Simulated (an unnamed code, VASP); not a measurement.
# Cross-check of Li2O between VASP and the unnamed code

One calculation is typed for both programs; each brings its own data sets and cutoff. How far apart do they land? The cell is taken from a series of VASP runs on this material, whose earlier steps may have relaxed, scaled or displaced it; both programs get it as it stands.

Program: the unnamed code. Level of theory: plane waves, with VASP 6.6.1 beside it; elastic constants at LDA and zone-centre phonons at LDA. Results are calculated unless marked as measured.

### Step 1. Starting point

Symmetry: Fm-3m, No. 225, cubic system. The conventional cell has a = 4.485 Å, b = 4.485 Å, c = 4.485 Å, α = 90.00°, β = 90.00°, γ = 90.00°. Nearest to O lie 8 Li at 1.94 Å. Li has 4 O at 1.94 Å nearest. Farther neighbours and most contacts between anions are not listed.

As a file:

```cif
data_structure
_symmetry_space_group_name_H-M 'P 1'
_symmetry_Int_Tables_number 1
_cell_length_a 3.1713
_cell_length_b 3.1713
_cell_length_c 3.1713
_cell_angle_alpha 60.000
_cell_angle_beta 60.000
_cell_angle_gamma 60.000
_cell_volume 22.55
loop_
_atom_site_label
_atom_site_type_symbol
_atom_site_fract_x
_atom_site_fract_y
_atom_site_fract_z
_atom_site_occupancy
O1 O 0.00000 0.00000 0.00000 1
Li2 Li 0.75000 0.75000 0.75000 1
Li3 Li 0.25000 0.25000 0.25000 1
```

### Step 2. The unnamed code: elastic constants, LDA

The unnamed code runs on its default PAW (the set named soft_2) files.

Elastic constants are differences of stresses under small strains, so they test the stress and the mesh.

Contents of input.yaml:

```yaml
crystal:
  lattice:
    - [0.0, 2.2424148269, 2.2424148269]
    - [2.2424148269, 0.0, 2.2424148269]
    - [2.2424148269, 2.2424148269, 0.0]
  atoms:
    - { symbol: O, position: [0.0, 0.0, 0.0] }
    - { symbol: Li, position: [0.75, 0.75, 0.75] }
    - { symbol: Li, position: [0.25, 0.25, 0.25] }
hamiltonian:
  xc: lda
  pseudopotentials: { kind: paw }
kpoints:
  mp_grid: { grid: [10, 10, 10] }
scf:
  occupations: { method: gaussian, width: 0.03 }
elastic:
  mode: relaxed_ion
  stencil: two_point
output:
  forces: true
  stress: true
```

The run is started by

```console
dft run input.yaml --threads 4 --pin off --max-ram 9216MiB --backend cpu --events-out ev --progress --plain --runs-dir out
```

Numbers of over 12 decimals in the logs are rounded to 6 here.

The log of the run:

```text
Engine: dft, aarch64-unknown-linux-gnu
Pseudopotentials: kind: paw
Pseudopotential: O, paw, valence charge 6, recommended cutoff 420 eV (normal), O.paw
Pseudopotential: Li, paw, valence charge 3, recommended cutoff 420 eV (normal), Li.paw
Functional definition: SPW92
  exchange = slater_x
  correlation = pw_c
Crystal: 3 atoms, lattice volume = 22.552 Å³
Basis set: ecut = 420 eV, 459 PW (Γ)
Bands: 10, of which v1, the nominal top of the filled ones, is band 6 counted from 1 (5 counted from 0)
Symmetry: 48 space group operations
Space group: Fm-3m (ITA 225), of the structure as read, at distance tolerance 2.8e-5 Å
k-points: 47 of 1000
Non-local potential: O, projectors of the file, l = 0: 2, l = 1: 2, l = 2: 1
Non-local potential: Li, projectors of the file, l = 0: 3, l = 1: 2, l = 2: 1
PAW form: soft (Blöchl's): semilocal exchange-correlation on the pseudo side does not see the compensation charge
PAW frozen core: O, regenerated for the run's functional, and the local potential with it (the file was generated under x = pbe(κ = 0.804, μ = 0.219515), c = pbe(β = 0.066725))
PAW one-centre angular grid: O, 110 points (default); XC on 64 Gauss nodes
PAW one-centre angular grid: Li, 110 points (default); XC on 64 Gauss nodes
Initial density: superposition of atomic densities (neutral atoms: chi_scale 0, normalization atom), corrected by the library's trained network
Initial wavefunctions: pseudopotential atomic-orbital guess
Functional: x = slater, c = lda
SCF iter   1: F=—  HF=-961.945518 eV  |F-HF|=—  |Δ(HF+E_count)|=         —  Δρ=1.68e-2  dr2=5.46e-2  ethr=1.77e-3  ⟨swp⟩=4.5  Hψ=2654  notcnv=0
preconditioner: auto → none  [insulator: Δε(μ)=4.725 eV  Ē_g=16.292 eV  σ=0.030 eV  W_gap=1.00  n_scr=8 (ndim 8)  ℏωp=22.1 eV  f_vac=0.000  D(μ)=0.00/eV (n_scr^D=0)  ε∞_Penn≈2.8]
SCF iter   2: F=—  HF=-961.923834 eV  |F-HF|=—  |Δ(HF+E_count)|=   2.17e-2  Δρ=5.51e-3  dr2=6.20e-3  ethr=4.55e-4  ⟨swp⟩=2.0  Hψ=1007  notcnv=0
SCF iter   3: F=—  HF=-961.920629 eV  |F-HF|=—  |Δ(HF+E_count)|=   3.20e-3  Δρ=6.64e-4  dr2=5.16e-5  ethr=5.17e-5  ⟨swp⟩=2.1  Hψ=910  notcnv=0
SCF iter   4: F=—  HF=-961.920610 eV  |F-HF|=—  |Δ(HF+E_count)|=   1.95e-5  Δρ=5.26e-5  dr2=5.77e-7  ethr=4.30e-7  ⟨swp⟩=1.7  Hψ=572  notcnv=0
SCF iter   5: F=—  HF=-961.920612 eV  |F-HF|=—  |Δ(HF+E_count)|=   2.33e-6  Δρ=9.23e-6  dr2=9.92e-9  ethr=4.80e-9  ⟨swp⟩=2.2  Hψ=630  notcnv=0
SCF iter   6: F=—  HF=-961.920612 eV  |F-HF|=—  |Δ(HF+E_count)|=  1.35e-11  Δρ=8.15e-7  dr2=9.22e-11  ethr=8.27e-11  ⟨swp⟩=2.2  Hψ=622  notcnv=0
SCF iter   7: F=—  HF=-961.920612 eV  |F-HF|=—  |Δ(HF+E_count)|=  7.96e-13  Δρ=6.13e-8  dr2=4.83e-13  ethr=7.68e-13 (applied; sched 1.00e-12)  ⟨swp⟩=2.2  Hψ=619  notcnv=0
SCF iter   8: F=-961.920612 eV  HF=-961.920612 eV  |F-HF|=0.00e0  |Δ(HF+E_count)|=  1.14e-13  Δρ=1.54e-9  dr2=2.95e-16  ethr=1.00e-12  ⟨swp⟩=3.9  Hψ=1340  notcnv=0
SCF 1 converged in 8 iterations: F = -961.920612 eV  dr2 = 2.95e-16
  greatest PAW one-centre occupation: 1.001 electrons in one spin orbital (limit 2), on the Li atom at site 2 (counted from 0), in its partial waves of l = 0
Crystal: 3 atoms, lattice volume = 22.507 Å³
Symmetry: 16 space group operations
k-points: 102 of 1000
Initial density: handed on by an earlier stage of this run
Initial wavefunctions: those handed on with the density
iter 1 solved again at ethr=6.87e-8 eV; its pass at ethr=3.10e-3 eV (dr2=8.24e-6 eV) is discarded
SCF iter   1: F=—  HF=-961.920454 eV  |F-HF|=—  |Δ(HF+E_count)|=         —  Δρ=2.04e-4  dr2=7.64e-6  ethr=6.87e-8  ⟨swp⟩=2.0  Hψ=7397  notcnv=0
preconditioner: auto → none  [insulator: Δε(μ)=4.966 eV  Ē_g=16.455 eV  σ=0.030 eV  W_gap=1.00  n_scr=8 (ndim 8)  ℏωp=22.1 eV  f_vac=0.000  D(μ)=0.00/eV (n_scr^D=0)  ε∞_Penn≈2.8]
SCF iter   2: F=—  HF=-961.920453 eV  |F-HF|=—  |Δ(HF+E_count)|=   9.40e-7  Δρ=6.62e-5  dr2=8.40e-7  ethr=6.36e-8  ⟨swp⟩=1.6  Hψ=1202  notcnv=0
SCF iter   3: F=—  HF=-961.920452 eV  |F-HF|=—  |Δ(HF+E_count)|=   1.07e-6  Δρ=1.09e-5  dr2=1.81e-8  ethr=7.00e-9  ⟨swp⟩=1.7  Hψ=1231  notcnv=0
SCF iter   4: F=—  HF=-961.920452 eV  |F-HF|=—  |Δ(HF+E_count)|=   4.62e-9  Δρ=4.60e-7  dr2=2.58e-11  ethr=1.50e-10  ⟨swp⟩=1.5  Hψ=1266  notcnv=0
SCF iter   5: F=—  HF=-961.920452 eV  |F-HF|=—  |Δ(HF+E_count)|=  4.77e-12  Δρ=3.67e-8  dr2=1.17e-13  ethr=2.15e-13 (applied; sched 1.00e-12)  ⟨swp⟩=2.5  Hψ=1511  notcnv=0
SCF iter   6: F=-961.920452 eV  HF=-961.920452 eV  |F-HF|=2.27e-13  |Δ(HF+E_count)|=  1.14e-13  Δρ=2.29e-9  dr2=5.16e-16  ethr=1.00e-12  ⟨swp⟩=3.0  Hψ=2654  notcnv=0
SCF 2 converged in 6 iterations: F = -961.920452 eV  dr2 = 5.16e-16
Crystal: 3 atoms, lattice volume = 22.597 Å³
iter 1 solved again at ethr=4.27e-11 eV; its pass at ethr=3.10e-3 eV (dr2=5.12e-9 eV) is discarded
SCF iter   1: F=—  HF=-961.920759 eV  |F-HF|=—  |Δ(HF+E_count)|=         —  Δρ=1.29e-5  dr2=6.28e-9  ethr=4.27e-11  ⟨swp⟩=2.0  Hψ=7272  notcnv=0
preconditioner: auto → none  [insulator: Δε(μ)=4.961 eV  Ē_g=16.416 eV  σ=0.030 eV  W_gap=1.00  n_scr=8 (ndim 8)  ℏωp=22.1 eV  f_vac=0.000  D(μ)=0.00/eV (n_scr^D=0)  ε∞_Penn≈2.8]
SCF iter   2: F=—  HF=-961.920759 eV  |F-HF|=—  |Δ(HF+E_count)|=  6.96e-10  Δρ=5.62e-6  dr2=8.23e-10  ethr=4.27e-11  ⟨swp⟩=2.2  Hψ=1343  notcnv=0
[...]
relax step   1: F+E_penalty+E_count = -961.92066103 eV  Δ(F+E_penalty+E_count) = +0.000e0 eV  max|allowed force component| = 1.481e-3 eV/Å  Δτ_max = 0.0000 Å  (7 SCF iters, accepted)
[...]
relax step   2: F+E_penalty+E_count = -961.92066130 eV  Δ(F+E_penalty+E_count) = -2.692e-7 eV  max|allowed force component| = 2.376e-9 eV/Å  Δτ_max = 0.0002 Å  (9 SCF iters, accepted)
iter 1 solved again at ethr=1.00e-12 eV; its pass at ethr=3.10e-3 eV (dr2=3.10e-16 eV) is discarded
SCF iter   1: F=—  HF=-961.920661 eV  |F-HF|=—  |Δ(HF+E_count)|=         —  Δρ=4.11e-11  dr2=2.56e-19  ethr=1.00e-12  ⟨swp⟩=1.0  Hψ=11262  notcnv=0
iter 2 did not close the SCF: its close was put off for the readings that it lacked (scf_convergence_deferred on its scf_iter line)
SCF iter   2: F=-961.920661 eV  HF=-961.920661 eV  |F-HF|=1.14e-13  |Δ(HF+E_count)|=    0.00e0  Δρ=3.13e-11  dr2=1.48e-19  ethr=8.33e-16 (applied; sched 1.00e-12)  ⟨swp⟩=2.0  Hψ=2216  notcnv=0
iter 3 did not close the SCF: its close was put off for the readings that it lacked (scf_convergence_deferred on its scf_iter line)
SCF iter   3: F=-961.920661 eV  HF=-961.920661 eV  |F-HF|=3.41e-13  |Δ(HF+E_count)|=    0.00e0  Δρ=1.70e-11  dr2=4.37e-20  ethr=8.33e-16 (applied; sched 1.00e-12)  ⟨swp⟩=1.0  Hψ=1710  notcnv=0
iter 4 did not close the SCF: its close was put off for the readings that it lacked (scf_convergence_deferred on its scf_iter line)
SCF iter   4: F=-961.920661 eV  HF=-961.920661 eV  |F-HF|=1.14e-13  |Δ(HF+E_count)|=  1.14e-13  Δρ=9.77e-12  dr2=1.45e-20  ethr=8.33e-16 (applied; sched 1.00e-12)  ⟨swp⟩=1.0  Hψ=1710  notcnv=0
iter 5 did not close the SCF: its close was put off for the readings that it lacked (scf_convergence_deferred on its scf_iter line)
SCF iter   5: F=-961.920661 eV  HF=-961.920661 eV  |F-HF|=1.14e-13  |Δ(HF+E_count)|=    0.00e0  Δρ=6.95e-12  dr2=7.35e-21  ethr=8.33e-16 (applied; sched 1.00e-12)  ⟨swp⟩=1.0  Hψ=1710  notcnv=0
SCF iter   6: F=-961.920661 eV  HF=-961.920661 eV  |F-HF|=1.14e-13  |Δ(HF+E_count)|=  1.14e-13  Δρ=5.30e-12  dr2=4.27e-21  ethr=1.00e-12  ⟨swp⟩=1.0  Hψ=4104  notcnv=0
SCF 10 converged in 6 iterations: F = -961.920661 eV  dr2 = 4.27e-21
SCF converged after 8 iterations
Free energy (F): -961.920612 eV
Harris-Foulkes:  -961.920612 eV  (|F-HF|=0.00e0)
Internal energy: -961.920612 eV  (E = F + TS)
E sigma→0 (E₀):  -961.920612 eV
Fermi energy:    5.674024 eV
--- Per-component energies (eV) ---
  E_band       = -165.706031
  E_kinetic    = 223.321789
  E_local      = -545.566741  (includes V_loc(G=0)·N_el)
  E_nonlocal   = -15.449279
  E_hartree    = 178.234941
  E_xc         = -96.345535
  E_vxc        = -124.350667  (∫ρ·V_xc dr)
  E_paw        = -184.570068  (= ΣΔE_a)
  E_vpaw       = -60.133553  (= ΣTr[D̂ρ^β])
  E_aug_tail   = 0.002538  (compensation charges beyond the density's cutoff)
  E_ewald      = -521.645178
  E_core_change = 0.096921  (= ΣΔE_core)
  E_smearing   = -0.000000  (= −TS)
  E_closure    = -0.000000  (closes the sum)
  Σ components = -961.920612   (vs F -961.920612, Δ=0.00e0)
--- Forces (eV/Å), atoms counted from 1 ---
  atom   1  O     -0.00000000     0.00000000    -0.00000000
  atom   2  Li    -0.00000000     0.00000000    -0.00000000
  atom   3  Li    -0.00000000     0.00000000     0.00000000
  max |Σ_I F_I| component: 1.20e-16 eV/Å
--- Stress (GPa, compression-positive) ---
        0.561817       0.000000       0.000000
        0.000000       0.561817       0.000000
        0.000000       0.000000       0.561817
  P = ⅓ Tr σ = 0.5618 GPa (5.618 kbar)
--- Band table (eV; the first three rows and the last of 47) ---
  k-point 0: bands = ["-38.5225", "-38.0358", "-12.0557", "3.1894", "3.1894", "3.1894", "9.1158", "15.2878", "15.2878", "15.2878"]
  k-point 1: bands = ["-38.5084", "-38.0457", "-12.0376", "2.8254", "3.1350", "3.1350", "9.3718", "15.3623", "15.4509", "15.4509"]
  k-point 2: bands = ["-38.4681", "-38.0751", "-11.9882", "1.9755", "2.9974", "2.9974", "10.0314", "15.4275", "15.7551", "15.7551"]
  k-point 46: bands = ["-38.2730", "-38.2242", "-11.7944", "1.1317", "1.5657", "1.5877", "10.2087", "14.4503", "17.8687", "18.3714"]
--- Elastic constants: 2 strain directions × 2 members + reference (group order 48) ---
  dense FFT box of the reference and of every strained cell: 24×24×24
  strains applied: 11, 23; error gains: componentwise 1.00 (the most a stress slope's error grows in a printed constant), spectral 1.73 (1 for all six strains in a standard setting)
  C = ∂σ_k/∂η_j (tension-positive GPa; Voigt order 11 22 33 23 13 12):
       232.581     27.784     27.784     -0.000     -0.000      0.000
        27.784    232.581     27.784      0.000     -0.000      0.000
        27.784     27.784    232.581      0.000      0.000      0.000
         0.000     -0.000     -0.000     68.679     -0.000     -0.000
         0.000      0.000     -0.000      0.000     68.679      0.000
        -0.000      0.000     -0.000     -0.000     -0.000     68.679
  reference stress σ⁰ (GPa):     -0.562     -0.562     -0.562     -0.000     -0.000     -0.000
  C* (energy form; C + prestress term) asymmetry max|C*_kj − C*_jk| = 1.066e-14 GPa — a small one proves nothing (zero by symmetry where the batch's group is 432, −43m or m−3m); a large one is finite-difference/SCF noise where every solve meets its electron count
  moduli (Voigt/Reuss/Hill, GPa): K = 96.05/96.05/96.05   G = 82.17/79.10/80.63   E = 189.01   ν = 0.172
  mechanically stable: yes (min eigenvalue of sym C = 68.68 GPa)
  strain η (Voigt 11):  stress-route row diagonal C_11 = 232.58 GPa, energy-path curvature d²(F+E_count+ΔE)/dδ²/Ω₀ = 233.45 GPa
         δ    σ_11 (GPa)             F (eV)   n_scf  n_hpsi   n_pw
    -2.000e-3      -1.0285        -961.9204520       6   16489    459   relax 0 steps, max|allowed force component| 1.11e-16 eV/Å
     2.000e-3      -0.0981        -961.9207588       4   14725    459   relax 0 steps, max|allowed force component| 1.11e-16 eV/Å
  strain η (Voigt 23):  stress-route row diagonal C_44 = 68.68 GPa, energy-path curvature d²(F+E_count+ΔE)/dδ²/Ω₀ = 69.71 GPa
         δ    σ_23 (GPa)             F (eV)   n_scf  n_hpsi   n_pw
    -2.000e-3      -0.1374        -961.9206613       6   24734    459   relax 3 steps, max|allowed force component| 6.78e-9 eV/Å
     2.000e-3       0.1374        -961.9206613       6   24764    459   relax 2 steps, max|allowed force component| 2.38e-9 eV/Å
```

Wall time 8.5 s (4 threads of Arm Neoverse N1, shared host); peak memory 0.32 GiB; 30 s of CPU time.

(Part 1 of 3 ends here.)

[Lines on the potential files, build, host, timing and source positions are cut from VASP's logs without a mark.]

[Logs are printed without paths, hosts, clocks, repeated set-up lines and the standing remarks that a program may print on its own settings, such as how far it seeks lower states.]

[Hosts, paths, dates, database ids (printed as entryN), source tags and the programs' standing remarks are cut or masked in the printed files.]
